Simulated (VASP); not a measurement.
# YMg3 (P1) in VASP: reference runs

How does YMg3 come out in PBE? The cell is run as given.

Everything below comes from runs of VASP 6.6.1. Logs are shortened: lines on timing, memory, paths and dates and some standing lists are left out, and cuts for length are marked.

### 1 The cell of the first run

The typed cell holds 8 atoms: a = 3.303 Å, b = 5.649 Å, c = 11.063 Å, α = 88.80°, β = 90.57°, γ = 90.52°.

The cell comes from a database or a generator and needn't be the stable form of this composition.

### 2 Single point, PBE

INCAR reads:

```
SYSTEM = YMg3
ALGO = Normal
EDIFF = 1E-7
ENCUT = 520
GGA = PE
ISIF = 2
ISMEAR = -1
LASPH = .True.
LCHARG = .False.
LREAL = .False.
LWAVE = .False.
NBANDS = 27
NELM = 80
PREC = Accurate
SIGMA = 0.05
```

KPOINTS reads:

```
k-points
0
Gamma
  8 5 3
  0 0 0
```

POSCAR reads:

```
YMg3
1.0
    3.3029287700     -0.0147872800     -0.0163645600
   -0.0256123200      5.6485744000      0.0597796900
   -0.0540818900      0.1140618500     11.0624681500
Y Mg
2 6
Direct
    0.5872025100      0.1986773000      0.5157801600
    0.0694936200      0.6333998100      0.4958090000
    0.3680113400      0.1733507300      0.0265879700
    0.1142238100      0.6064452600      0.0252232400
    0.9601410000      0.4384253100      0.2063482100
    0.3208038600      0.9546925200      0.2555369000
    0.0932298900      0.2885017400      0.7197345600
    0.4868939900      0.7065073300      0.7549799600
```

Potentials or basis: VASP PAW PBE potentials, release 64 (Y_sv, Mg).

The run is started by

```bash
$ cat potpaw_PBE.64/Y_sv/POTCAR potpaw_PBE.64/Mg/POTCAR > POTCAR
$ mpirun -np 1 vasp_std > vasp.out
```

OUTCAR:

```text
SYSTEM = YMg3
   EDIFF = 1E-7
   ENCUT = 520
   GGA = PE
   ISIF = 2
   ISMEAR = -1
   LASPH = .True.
   LREAL = .False.
   NELM = 80
   PREC = Accurate

 ion  position               nearest neighbor table
   1  0.587  0.199  0.516-   7 2.85   7 2.85   2 2.92   2 3.01   6 3.33   2 3.59   2 3.62   8 3.81
                             5 3.86   8 3.96
   2  0.069  0.633  0.496-   1 2.92   1 3.01   7 3.12   8 3.20   6 3.30   5 3.42   8 3.50   1 3.59
                             1 3.62
   3  0.368  0.173  0.027-   4 2.59   6 2.80   5 2.87   5 3.16   4 3.30   4 3.46   7 3.55
   4  0.114  0.606  0.025-   5 2.26   3 2.59   8 3.28   3 3.30   6 3.31   3 3.46   5 3.55
   5  0.960  0.438  0.206-   4 2.26   3 2.87   6 3.03   3 3.16   6 3.20   2 3.42   6 3.48   4 3.55
                             1 3.86
   6  0.321  0.955  0.256-   3 2.80   5 3.03   5 3.20   2 3.30   4 3.31   1 3.33   5 3.48
   7  0.093  0.289  0.720-   8 2.72   1 2.85   1 2.85   2 3.12   8 3.14   3 3.55   8 3.56
   8  0.487  0.707  0.755-   7 2.72   7 3.14   2 3.20   4 3.28   2 3.50   7 3.56   1 3.81   1 3.96

  LATTYP: Found a triclinic cell.
 ALAT       =     6.5178405397
 B/A-ratio  =     0.5067633045
 C/A-ratio  =     1.8896261037
 COS(alpha) =     0.0047257469
 COS(beta)  =     0.3836271748
 COS(gamma) =     0.4989085336

  Lattice vectors:

 A1 = (   3.2773164500,   5.6337871200,   0.0434151300)
 A2 = (   3.3029287700,  -0.0147872800,  -0.0163645600)
 A3 = (   0.0284695700,   5.5345125500, -11.0026884600)

Analysis of symmetry for initial positions (statically):
=====================================================================
 Subroutine PRICEL returns:
 Original cell was already a primitive cell.

 Routine SETGRP: Setting up the symmetry group for a
 triclinic supercell.

 Subroutine GETGRP returns: Found  1 space group operations
 (whereof  1 operations were pure point group operations)
 out of a pool of  2 trial point group operations.

The static configuration has the point symmetry C_1 .

Analysis of symmetry for dynamics (positions and initial velocities):
=====================================================================
 Subroutine PRICEL returns:
 Original cell was already a primitive cell.

 Routine SETGRP: Setting up the symmetry group for a
 triclinic supercell.

 Subroutine GETGRP returns: Found  1 space group operations
 (whereof  1 operations were pure point group operations)
 out of a pool of  2 trial point group operations.

The dynamic configuration has the point symmetry C_1 .

 Subroutine INISYM returns: Found  1 space group operations
 (whereof  1 operations are pure point group operations),
 and found     1 'primitive' translations

----------------------------------------------------------------------------------------

                                     Primitive cell

  volume of cell :     206.3591

  direct lattice vectors                    reciprocal lattice vectors
     3.302928770 -0.014787280 -0.016364560     0.302774942  0.001357355  0.001466203
    -0.025612320  5.648574400  0.059779690     0.000783669  0.177058653 -0.001821768
    -0.054081890  0.114061850 11.062468150     0.000443656 -0.000954787  0.090407754

  length of vectors
     3.303002410  5.648948783 11.063188353     0.302781534  0.177069759  0.090413884

  position of ions in fractional coordinates (direct lattice)
     0.587202510  0.198677300  0.515780160
     0.069493620  0.633399810  0.495809000
     0.368011340  0.173350730  0.026587970
     0.114223810  0.606445260  0.025223240
     0.960141000  0.438425310  0.206348210
     0.320803860  0.954692520  0.255536900
     0.093229890  0.288501740  0.719734560
     0.486893990  0.706507330  0.754979960

  ion indices of the primitive-cell ions
   primitive index   ion index
                 1           1
                 2           2
                 3           3
                 4           4
                 5           5
                 6           6
                 7           7
                 8           8

----------------------------------------------------------------------------------------

 KPOINTS: k-points

Automatic generation of k-mesh.
 Grid dimensions read from file:
 generate k-points for:    8    5    3

 Generating k-lattice:

  Cartesian coordinates                     Fractional coordinates (reciprocal lattice)
     0.037846868  0.000169669  0.000183275     0.125000000 -0.000000000  0.000000000
     0.000156734  0.035411731 -0.000364354     0.000000000  0.200000000 -0.000000000
     0.000147885 -0.000318262  0.030135918     0.000000000  0.000000000  0.333333333

  Length of vectors
     0.037847692  0.035413952  0.030137961

  Shift w.r.t. Gamma in fractional coordinates (k-lattice)
     0.000000000  0.000000000  0.000000000

 Subroutine IBZKPT returns following result:
 ===========================================

 Found     61 irreducible k-points:

 Following reciprocal coordinates:
            Coordinates               Weight
  0.000000  0.000000  0.000000      1.000000
  0.125000 -0.000000  0.000000      2.000000
  0.250000 -0.000000  0.000000      2.000000
  0.375000 -0.000000 -0.000000      2.000000
  0.500000 -0.000000  0.000000      1.000000
  0.000000  0.200000  0.000000      2.000000
[... 16 lines left out ...]
  0.125000 -0.000000  0.333333      2.000000
  0.250000 -0.000000  0.333333      2.000000
 [... further k-points ...]
   k-points           NKPTS =     61   k-points in BZ     NKDIM =     61   number of bands    NBANDS=     27
   number of dos      NEDOS =    301   number of ions     NIONS =      8
   total plane-waves  NPLWV =  98784
   dimension x,y,z NGX =    28 NGY =   42 NGZ =   84
   dimension x,y,z NGXF=    56 NGYF=   84 NGZF=  168
   ions per type =               2   6
   NGX,Y,Z   is equivalent  to a cutoff of  14.09, 12.36, 12.62 a.u.
   NGXF,Y,Z  is equivalent  to a cutoff of  28.19, 24.72, 25.25 a.u.
 SYSTEM =  YMg3
   PREC   = accura    normal or accurate (medium, high low for compatibility)
   ISTART =      0    job   : 0-new  1-cont  2-samecut
   ICHARG =      2    charge: 1-file 2-atom 10-const
   ISPIN  =      1    spin polarized calculation?
   LNONCOLLINEAR =      F non collinear calculations
   LSORBIT =      F    spin-orbit coupling
   LASPH  =      T    aspherical Exc in radial PAW
   ENCUT  =  520.0 eV  38.22 Ry    6.18 a.u.   6.14 10.50 20.57*2*pi/ulx,y,z
   NELM   =     80;   NELMIN=  2; NELMDL= -5     # of ELM steps
   EDIFF  = 0.1E-06   stopping-criterion for ELM
   LREAL  =      F    real-space projection
   EDIFFG = 0.1E-05   stopping-criterion for IOM
   NSW    =      0    number of steps for IOM
   IBRION =     -1    ionic relax: 0-MD 1-quasi-New 2-CG
   NFREE  =      0    steps in history (QN), initial steepest desc. (CG)
   ISIF   =      2    stress and relaxation
   ISYM   =      2    0-nonsym 1-usesym 2-fastsym
   POTIM  = 0.5000    time-step for ionic-motion
   TEBEG  =    0.0;   TEEND  =   0.0 temperature during run
   PSTRESS=    0.0 pullay stress
   NELECT =      34.0000    total number of electrons
   NUPDOWN=      -1.0000    fix difference up-down
   EMIN   =  10.00;   EMAX   =-10.00  energy-range for DOS
   EFERMI =   0.00;   METHOD = LEGACY
   ISMEAR =    -1;   SIGMA  =   0.05  broadening in eV -4-tet -1-fermi 0-gaus
   EFERMI_NEDOS =   21; number of points for ismear=-14 and -15
   IALGO  =     38    algorithm
   IMIX   =      4    mixing-type and parameters
     AMIX     =   0.40;   BMIX     =  1.00
     AMIX_MAG =   1.60;   BMIX_MAG =  1.00
  volume/ion in A,a.u.               =      25.79       174.07
  Fermi-wavevector in a.u.,A,eV,Ry     =   0.897484  1.695998 10.959182  0.805477
  Thomas-Fermi vector in A             =   2.020074
   LORBIT       =      0    0 simple, 1 ext, 2 COOP (PROOUT), +10 PAW based schemes
   GGA     = PE    functional components
   LHFCALC =     F    Hartree Fock is set to
   AEXX    =    0.0000 exact exchange contribution
   IVDW    =     0    specifies the selected vdW correction
   LEPSILON=     F    determine dielectric tensor
   LRPA    =     F    only Hartree local field effects (RPA)
 non-spin polarized calculation
  energy-cutoff  :      520.00
  volume of cell :      206.36
 maximum number of plane-waves:      5590
 NGX is ok and might be reduce to    28
   NGX = 13   NGY = 21   NGZ = 41

 number of electron      34.0000000 magnetization

 Free energy of the ion-electron system (eV)
  ---------------------------------------------------
  ext. energy  EPLUGINS =         0.00000000
  ---------------------------------------------------
  free energy    TOTEN  =       -18.37923345 eV

  energy without entropy =      -18.32970936  energy(sigma->0) =      -18.35447140

 E-fermi :   2.5409     XC(G=0):  -8.6465

 val. band max:        2.5365185229   @ k =   0.2500   0.4000   0.0000
 cond. band min:       2.5414080542   @ k =   0.5000   0.2000  -0.0000
 fundamental gap:      0.0048895313
 Fermi energy:         2.5408919592

 k-point     1 :       0.0000    0.0000    0.0000
  band No.  band energies     occupation
      1     -39.8653      2.00000
      2     -39.6270      2.00000
      3     -20.4618      2.00000
      4     -19.9630      2.00000
      5     -19.7245      2.00000
      6     -19.6535      2.00000
[... 19 lines left out ...]
     26       5.8424      0.00000
     27       6.8092      0.00000

 k-point     2 :       0.1250   -0.0000    0.0000
  band No.  band energies     occupation
      1     -39.8494      2.00000
      2     -39.6255      2.00000
      3     -20.4273      2.00000
      4     -19.9434      2.00000
      5     -19.7739      2.00000
      6     -19.7201      2.00000
[... 19 lines left out ...]
     26       6.0616      0.00000
     27       6.1652      0.00000

 k-point     3 :       0.2500   -0.0000    0.0000
  band No.  band energies     occupation
      1     -39.8084      2.00000
      2     -39.6243      2.00000
      3     -20.3530      2.00000
      4     -20.0199      2.00000
      5     -19.8895      2.00000
      6     -19.7180      2.00000
[... 19 lines left out ...]
     26       5.3876      0.00000
     27       5.7324      0.00000

 k-point     4 :       0.3750   -0.0000   -0.0000
  band No.  band energies     occupation
      1     -39.7609      2.00000
      2     -39.6292      2.00000
      3     -20.3347      2.00000
      4     -20.2231      2.00000
      5     -19.8278      2.00000
      6     -19.7271      2.00000
[... 19 lines left out ...]
     26       5.3041      0.00000
     27       5.3563      0.00000

 k-point     5 :       0.5000   -0.0000    0.0000
  band No.  band energies     occupation
      1     -39.7372      2.00000
      2     -39.6353      2.00000
      3     -20.3685      2.00000
      4     -20.2916      2.00000
      5     -19.7893      2.00000
      6     -19.7408      2.00000
[... 19 lines left out ...]
     26       4.8192      0.00000
     27       5.3380      0.00000

 k-point     6 :       0.0000    0.2000    0.0000
  band No.  band energies     occupation
      1     -39.8596      2.00000
      2     -39.6331      2.00000
      3     -20.4043      2.00000
      4     -19.9540      2.00000
      5     -19.7341      2.00000
      6     -19.6428      2.00000
[... 444 lines left out ...]
      1     -39.8353      2.00000
      2     -39.6404      2.00000
      3     -20.2948      2.00000
      4     -19.9225      2.00000
      5     -19.7932      2.00000
      6     -19.7405      2.00000
[... 19 lines left out ...]
     26       5.7574      0.00000
     27       6.1942      0.00000

 k-point    22 :      -0.0000   -0.0000    0.3333
  band No.  band energies     occupation
      1     -39.8653      2.00000
      2     -39.6270      2.00000
      3     -20.4618      2.00000
      4     -19.9630      2.00000
      5     -19.7245      2.00000
      6     -19.6535      2.00000
[... 19 lines left out ...]
     26       5.7433      0.00000
     27       6.2428      0.00000

 k-point    23 :       0.1250   -0.0000    0.3333
  band No.  band energies     occupation
      1     -39.8494      2.00000
      2     -39.6255      2.00000
      3     -20.4273      2.00000
      4     -19.9434      2.00000
      5     -19.7739      2.00000
      6     -19.7201      2.00000
[... 19 lines left out ...]
     26       5.6423      0.00000
     27       6.1380      0.00000

 k-point    24 :       0.2500   -0.0000    0.3333
  band No.  band energies     occupation
      1     -39.8084      2.00000
      2     -39.6243      2.00000
      3     -20.3530      2.00000
      4     -20.0199      2.00000
      5     -19.8895      2.00000
      6     -19.7180      2.00000
[... 19 lines left out ...]
     26       5.5766      0.00000
     27       6.1416      0.00000

 [... further k-points ...]
[... 5 lines left out ...]
  --------------------------------------------------------------------------------------
  -------------------------------------------------------------------------------------
  Total        3.2964928      6.7123460      9.3693486      1.0375306     -2.5862575     -1.1769825
  in kB       25.5940578     52.1148333     72.7438726      8.0554156    -20.0797719     -9.1381237
  external PRESSURE =      50.1509212 kB  Pullay stress =       0.0000000 kB

 VOLUME and BASIS-vectors are now :
 -----------------------------------------------------------------------------
  energy-cutoff  :      520.00
  volume of cell :      206.36
      direct lattice vectors                 reciprocal lattice vectors
     3.302928770 -0.014787280 -0.016364560     0.302774942  0.001357355  0.001466203
    -0.025612320  5.648574400  0.059779690     0.000783669  0.177058653 -0.001821768
    -0.054081890  0.114061850 11.062468150     0.000443656 -0.000954787  0.090407754

 POSITION                                       TOTAL-FORCE (eV/Angst)
 -----------------------------------------------------------------------------------
      1.90651      1.17239      5.70807         0.032245     -1.980403     -1.812056
      0.18650      3.63333      5.52160        -0.255717      1.722428     -0.248281
      1.20964      0.97678      0.29847         0.782843     -1.144993     -1.133235
      0.36038      3.42674      0.31342         0.260362      2.715655     -3.296460
      3.14889      2.48582      2.29322        -1.240755     -1.177206      3.603917
      1.02132      5.41705      2.87869         0.151097     -0.484747      0.342114
      0.26162      1.71034      7.97776        -0.353789     -0.697221      2.183745
      1.54925      4.06967      8.38621         0.623714      1.046488      0.360254
 -----------------------------------------------------------------------------------
    total drift:                               -0.000278     -0.000319      0.000169

  FREE ENERGIE OF THE ION-ELECTRON SYSTEM (eV)
  ---------------------------------------------------
  free  energy   TOTEN  =       -18.3792334452 eV

  energy  without entropy=      -18.3297093621  energy(sigma->0) =      -18.35447140
```

Run time: 5.5 min. Hardware: 1 thread of AMD EPYC 7R13 (Zen 3), shared host; peak memory 0.49 GiB.

Results:

| Item | Value |
| --- | --- |
| Free energy | -18.3792 eV |
| Pressure | 5.0 GPa |
| Largest force | 4.279 eV/Å |
| Band gap on the k mesh | none (metal or under the smearing width) |

Forces on the atoms (eV/Å):
```
Y    0.032 -1.980 -1.812
Y   -0.256  1.722 -0.248
Mg   0.783 -1.145 -1.133
Mg   0.260  2.716 -3.296
Mg  -1.241 -1.177  3.604
Mg   0.151 -0.485  0.342
Mg  -0.354 -0.697  2.184
Mg   0.624  1.046  0.360
```

Stress tensor (GPa, compression positive):
```
 2.56  0.81 -0.91
 0.81  5.21 -2.01
-0.91 -2.01  7.27
```

Caveat: forces of over 1 eV/Å show positions far from the minimum, so gaps and moduli don't describe the material at rest.
